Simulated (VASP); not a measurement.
# AlN (P6_3/mmc) in VASP: single point with HSE06

Aim: the single point of AlN with HSE06.

All numbers are computed with VASP 6.6.1; they aren't measurements. Logs are shortened: lines on timing, memory, paths and dates and some standing lists are left out, and cuts for length are marked.

**1. The cell of the first run**

It takes space group P6_3/mmc (No. 194, hexagonal). Conventional cell: a = 3.290 Å, b = 3.290 Å, c = 4.133 Å, α = 90.00°, β = 90.00°, γ = 120.00°. Within 2.5 Å of Al (site symmetry -6m2) lie 5 N at 1.90 to 2.07 Å. N (site symmetry -6m2) has 5 Al at 1.90 to 2.07 Å within 2.5 Å.

**2. Single point, HSE06**

Input file POSCAR:

```
AlN
1.0
    3.2902557891      0.0000000000      0.0000000000
   -1.6451278945      2.8494450983      0.0000000000
    0.0000000000      0.0000000000      4.1332484287
Al N
2 2
Direct
    0.3333333333      0.6666666667      0.7500000000
    0.6666666667      0.3333333333      0.2500000000
    0.3333333333      0.6666666667      0.2500000000
    0.6666666667      0.3333333333      0.7500000000
```

Input file INCAR.step1:

```
SYSTEM = AlN
PREC = Accurate
ENCUT = 520
EDIFF = 1E-5
ISMEAR = 0
SIGMA = 0.01
LREAL = .False.
LASPH = .True.
NELM = 100
ALGO = Normal
ISIF = 2
LWAVE = .True.
LCHARG = .False.
GGA = PE
NBANDS = 16
LUSENCCL = .False.
```

Input file INCAR.step2:

```
SYSTEM = AlN
PREC = Accurate
ENCUT = 520
EDIFF = 1E-6
ISMEAR = 0
SIGMA = 0.01
LREAL = .False.
LASPH = .True.
NELM = 100
ALGO = Normal
ISIF = 2
LWAVE = .False.
LCHARG = .False.
GGA = PE
LHFCALC = .True.
HFSCREEN = 0.2079
PRECFOCK = Normal
ISTART = 1
NBANDS = 16
LUSENCCL = .False.
```

Input file KPOINTS:

```
regular mesh
0
Gamma
  6 6 4
  0 0 0
```

Potentials or basis: VASP PAW PBE potentials, release 64 (Al, N).

Run with:

```
cat potpaw_PBE.64/Al/POTCAR potpaw_PBE.64/N/POTCAR > POTCAR
cp INCAR.step1 INCAR
mpirun -np 1 vasp_std > vasp.out
cp INCAR.step2 INCAR
mpirun -np 1 vasp_std > vasp.out
```

OUTCAR:

```text
SYSTEM = AlN
   PREC = Accurate
   ENCUT = 520
   EDIFF = 1E-6
   ISMEAR = 0
   LREAL = .False.
   LASPH = .True.
   NELM = 100
   ISIF = 2
   GGA = PE
   LHFCALC = .True.
   HFSCREEN = 0.2079
   PRECFOCK = Normal
   ISTART = 1

 ion  position               nearest neighbor table
   1  0.333  0.667  0.750-   4 1.90   4 1.90   4 1.90   3 2.07   3 2.07   2 2.81   2 2.81   2 2.81
                             2 2.81   2 2.81   2 2.81
   2  0.667  0.333  0.250-   3 1.90   3 1.90   3 1.90   4 2.07   4 2.07   1 2.81   1 2.81   1 2.81
                             1 2.81   1 2.81   1 2.81
   3  0.333  0.667  0.250-   2 1.90   2 1.90   2 1.90   1 2.07   1 2.07
   4  0.667  0.333  0.750-   1 1.90   1 1.90   1 1.90   2 2.07   2 2.07

  LATTYP: Found a hexagonal cell.
 ALAT       =     3.2902557891
 C/A-ratio  =     1.2562088463

  Lattice vectors:

 A1 = (   3.2902557891,   0.0000000000,   0.0000000000)
 A2 = (  -1.6451278945,   2.8494450983,   0.0000000000)
 A3 = (   0.0000000000,   0.0000000000,   4.1332484287)

Analysis of symmetry for initial positions (statically):
=====================================================================
 Subroutine PRICEL returns:
 Original cell was already a primitive cell.

 Routine SETGRP: Setting up the symmetry group for a
 hexagonal supercell.

 Subroutine GETGRP returns: Found 24 space group operations
 (whereof 12 operations were pure point group operations)
 out of a pool of 24 trial point group operations.

The static configuration has the point symmetry D_3d.
 The point group associated with its full space group is D_6h.

Analysis of symmetry for dynamics (positions and initial velocities):
=====================================================================
 Subroutine PRICEL returns:
 Original cell was already a primitive cell.

 Routine SETGRP: Setting up the symmetry group for a
 hexagonal supercell.

 Subroutine GETGRP returns: Found 24 space group operations
 (whereof 12 operations were pure point group operations)
 out of a pool of 24 trial point group operations.

The dynamic configuration has the point symmetry D_3d.
 The point group associated with its full space group is D_6h.

 Subroutine INISYM returns: Found 24 space group operations
 (whereof 12 operations are pure point group operations),
 and found     1 'primitive' translations

----------------------------------------------------------------------------------------

                                     Primitive cell

  volume of cell :      38.7509

  direct lattice vectors                    reciprocal lattice vectors
     3.290255789  0.000000000  0.000000000     0.303927738  0.175472761 -0.000000000
    -1.645127895  2.849445098  0.000000000     0.000000000  0.350945523  0.000000000
     0.000000000  0.000000000  4.133248429     0.000000000 -0.000000000  0.241940454

  length of vectors
     3.290255789  3.290255789  4.133248429     0.350945523  0.350945523  0.241940454

  position of ions in fractional coordinates (direct lattice)
     0.333333333  0.666666667  0.750000000
     0.666666667  0.333333333  0.250000000
     0.333333333  0.666666667  0.250000000
     0.666666667  0.333333333  0.750000000

  ion indices of the primitive-cell ions
   primitive index   ion index
                 1           1
                 2           2
                 3           3
                 4           4

----------------------------------------------------------------------------------------

 KPOINTS: regular mesh

Automatic generation of k-mesh.
 Grid dimensions read from file:
 generate k-points for:    6    6    4

 Generating k-lattice:

  Cartesian coordinates                     Fractional coordinates (reciprocal lattice)
     0.050654623  0.029245460 -0.000000000     0.166666667  0.000000000  0.000000000
     0.000000000  0.058490920  0.000000000     0.000000000  0.166666667  0.000000000
     0.000000000 -0.000000000  0.060485113     0.000000000  0.000000000  0.250000000

  Length of vectors
     0.058490920  0.058490920  0.060485113

  Shift w.r.t. Gamma in fractional coordinates (k-lattice)
     0.000000000  0.000000000  0.000000000

 Subroutine IBZKPT returns following result:
 ===========================================

 Found     21 irreducible k-points:

 Following reciprocal coordinates:
            Coordinates               Weight
  0.000000  0.000000  0.000000      1.000000
  0.166667  0.000000  0.000000      6.000000
  0.333333  0.000000  0.000000      6.000000
  0.500000  0.000000  0.000000      3.000000
  0.166667  0.166667  0.000000      6.000000
  0.333333  0.166667  0.000000     12.000000
[... 13 lines left out ...]
  0.333333  0.166667  0.500000     12.000000
  0.333333  0.333333  0.500000      2.000000
   k-points           NKPTS =     21   k-points in BZ     NKDIM =    144   number of bands    NBANDS=     16
   number of dos      NEDOS =    301   number of ions     NIONS =      4
   total plane-waves  NPLWV =  18432
   dimension x,y,z NGX =    24 NGY =   24 NGZ =   32
   dimension x,y,z NGXF=    48 NGYF=   48 NGZF=   64
   ions per type =               2   2
   NGX,Y,Z   is equivalent  to a cutoff of  12.13, 12.13, 12.87 a.u.
   NGXF,Y,Z  is equivalent  to a cutoff of  24.25, 24.25, 25.74 a.u.
 SYSTEM =  AlN
   PREC   = accura    normal or accurate (medium, high low for compatibility)
   ISTART =      1    job   : 0-new  1-cont  2-samecut
   ICHARG =      0    charge: 1-file 2-atom 10-const
   ISPIN  =      1    spin polarized calculation?
   LNONCOLLINEAR =      F non collinear calculations
   LSORBIT =      F    spin-orbit coupling
   LASPH  =      T    aspherical Exc in radial PAW
   ENCUT  =  520.0 eV  38.22 Ry    6.18 a.u.   6.12  6.12  7.69*2*pi/ulx,y,z
   NELM   =    100;   NELMIN=  2; NELMDL=  0     # of ELM steps
   EDIFF  = 0.1E-05   stopping-criterion for ELM
   LREAL  =      F    real-space projection
   EDIFFG = 0.1E-04   stopping-criterion for IOM
   NSW    =      0    number of steps for IOM
   IBRION =     -1    ionic relax: 0-MD 1-quasi-New 2-CG
   NFREE  =      0    steps in history (QN), initial steepest desc. (CG)
   ISIF   =      2    stress and relaxation
   ISYM   =      3    0-nonsym 1-usesym 2-fastsym
   POTIM  = 0.5000    time-step for ionic-motion
   TEBEG  =    0.0;   TEEND  =   0.0 temperature during run
   PSTRESS=    0.0 pullay stress
   NELECT =      16.0000    total number of electrons
   NUPDOWN=      -1.0000    fix difference up-down
   EMIN   =  10.00;   EMAX   =-10.00  energy-range for DOS
   EFERMI =   0.00;   METHOD = LEGACY
   ISMEAR =     0;   SIGMA  =   0.01  broadening in eV -4-tet -1-fermi 0-gaus
   EFERMI_NEDOS =   21; number of points for ismear=-14 and -15
   IALGO  =     38    algorithm
   IMIX   =      1    mixing-type and parameters
     AMIX     =   0.40;   BMIX     =  1.00
     AMIX_MAG =   1.60;   BMIX_MAG =  1.00
  volume/ion in A,a.u.               =       9.69        65.38
  Fermi-wavevector in a.u.,A,eV,Ry     =   1.219049  2.303668 20.219337  1.486079
  Thomas-Fermi vector in A             =   2.354314
   LORBIT       =      0    0 simple, 1 ext, 2 COOP (PROOUT), +10 PAW based schemes
   GGA     = PE    functional components
   LHFCALC =     T    Hartree Fock is set to
   PRECFOCK=normal    Normal, Fast or Accurate (Low or Medium for compatibility)
   ENCUT4O =  -1.0   cutoff for four orbital integrals eV
   NKREDX  =     1    reduce k-point grid by
   NKREDY  =     1    reduce k-point grid by
   NKREDZ  =     1    reduce k-point grid by
   AEXX    =    0.2500 exact exchange contribution
   HFSCREEN=    0.2079 screening length (either q_TF or 0.3 A-1)
   HFSCREENC=   0.2079 screening length for correlation (either q_TF or 0.3 A-1)
   ENCUTFOCK=  -1.0 apply spherical cutoff to Coloumb kernel
   IVDW    =     0    specifies the selected vdW correction
   LEPSILON=     F    determine dielectric tensor
   LRPA    =     F    only Hartree local field effects (RPA)
 non-spin polarized calculation
 Gauss-broadening in eV      SIGMA  =   0.01
  energy-cutoff  :      520.00
  volume of cell :       38.75
 maximum number of plane-waves:      1071
  NGX = 20; NGY = 20; NGZ = 24

 number of electron      16.0000000 magnetization

 Free energy of the ion-electron system (eV)
  ---------------------------------------------------
  ext. energy  EPLUGINS =         0.00000000
  ---------------------------------------------------
  free energy    TOTEN  =       -34.44040575 eV

  energy without entropy =      -34.44040575  energy(sigma->0) =      -34.44040575

 E-fermi :   7.4316     XC(G=0):  -9.2782

 val. band max:        7.3877862099   @ k =   0.0000   0.0000   0.0000
 cond. band min:      12.1510526722   @ k =   0.0000   0.0000   0.0000
 fundamental gap:      4.7632664623
 Fermi energy:         7.4316070467

 k-point     1 :       0.0000    0.0000    0.0000
  band No.  band energies     occupation
      1     -11.2080      2.00000
      2      -7.1749      2.00000
      3      -0.2000      2.00000
      4       3.7809      2.00000
      5       3.7809      2.00000
      6       5.6601      2.00000
[... 8 lines left out ...]
     15      21.0514      0.00000
     16      21.0514      0.00000

 k-point     2 :       0.1667    0.0000    0.0000
  band No.  band energies     occupation
      1     -10.8665      2.00000
      2      -7.1844      2.00000
      3       0.1730      2.00000
      4       2.7006      2.00000
      5       3.3415      2.00000
      6       4.6883      2.00000
[... 8 lines left out ...]
     15      19.9105      0.00000
     16      21.4000      0.00000

 k-point     3 :       0.3333    0.0000    0.0000
  band No.  band energies     occupation
      1      -9.9593      2.00000
      2      -7.4271      2.00000
      3       1.0043      2.00000
      4       1.2010      2.00000
      5       2.6941      2.00000
      6       3.3262      2.00000
[... 8 lines left out ...]
     15      20.6342      0.00000
     16      22.4909      0.00000
[... 305 lines left out ...]
 k-point    20 :       0.3333    0.1667    0.5000
  band No.  band energies     occupation
      1      -8.3782      2.00000
      2      -8.3782      2.00000
      3      -0.2165      2.00000
      4      -0.2165      2.00000
      5       2.7869      2.00000
      6       2.7869      2.00000
[... 8 lines left out ...]
     15      21.8094      0.00000
     16      21.8094      0.00000

 k-point    21 :       0.3333    0.3333    0.5000
  band No.  band energies     occupation
      1      -8.1881      2.00000
      2      -8.1881      2.00000
      3      -0.1396      2.00000
      4      -0.1396      2.00000
      5       1.7689      2.00000
      6       1.7689      2.00000
[... 8 lines left out ...]
     15      22.0284      0.00000
     16      22.0284      0.00000

------------------------ aborting loop because EDIFF is reached ----------------------------------------

  FORCE on cell =-STRESS in cart. coord.  units (eV):
  Direction    XX          YY          ZZ          XY          YZ          ZX
  --------------------------------------------------------------------------------------
  -------------------------------------------------------------------------------------
  Total       -0.1153137     -0.1153137      0.0376156     -0.0000000     -0.0000000     -0.0000000
  in kB       -4.7677117     -4.7677117      1.5552372     -0.0000000     -0.0000000     -0.0000000
  external PRESSURE =      -2.6600620 kB  Pullay stress =       0.0000000 kB

 VOLUME and BASIS-vectors are now :
 -----------------------------------------------------------------------------
  energy-cutoff  :      520.00
  volume of cell :       38.75
      direct lattice vectors                 reciprocal lattice vectors
     3.290255789  0.000000000  0.000000000     0.303927738  0.175472761 -0.000000000
    -1.645127895  2.849445098  0.000000000     0.000000000  0.350945523  0.000000000
     0.000000000  0.000000000  4.133248429     0.000000000 -0.000000000  0.241940454

 POSITION                                       TOTAL-FORCE (eV/Angst)
 -----------------------------------------------------------------------------------
     -0.00000      1.89963      3.09994        -0.000000      0.000000     -0.000000
      1.64513      0.94982      1.03331         0.000000     -0.000000     -0.000000
     -0.00000      1.89963      1.03331         0.000000      0.000000     -0.000000
      1.64513      0.94982      3.09994         0.000000     -0.000000      0.000000
 -----------------------------------------------------------------------------------
    total drift:                               -0.000000      0.000000      0.000000

  FREE ENERGIE OF THE ION-ELECTRON SYSTEM (eV)
  ---------------------------------------------------
  free  energy   TOTEN  =       -34.4404057477 eV

  energy  without entropy=      -34.4404057477  energy(sigma->0) =      -34.44040575
```

Run time: 31 min. Hardware: 1 × NVIDIA H100 80GB with 1 thread of Intel Xeon Platinum 8481C at 2.70GHz (Sapphire Rapids), shared host; peak memory 1.1 GiB.

Results:

```yaml
Free_energy: -34.4404 eV
Pressure: -0.3 GPa
Band_gap_on_the_k_mesh: 4.76 eV
```

Levels at points of the mesh, in eV from the valence-band top:
| k point | band 6 | band 7 | band 8 | band 9 | band 10 | band 11 |
| --- | --- | --- | --- | --- | --- | --- |
| (0.00, 0.00, 0.00) | -1.73 | -1.73 | 0.00 | 4.76 | 5.97 | 9.87 |
| (0.50, 0.00, 0.00) | -4.64 | -3.17 | -1.54 | 5.22 | 8.66 | 8.92 |
| (0.00, 0.00, 0.50) | -2.71 | -2.71 | -2.71 | 7.23 | 7.23 | 10.00 |
| (0.50, 0.00, 0.50) | -3.56 | -1.87 | -1.87 | 6.50 | 6.50 | 11.13 |

Caveat: the PAW data sets were made with another functional, which shifts forces and pressure a little.
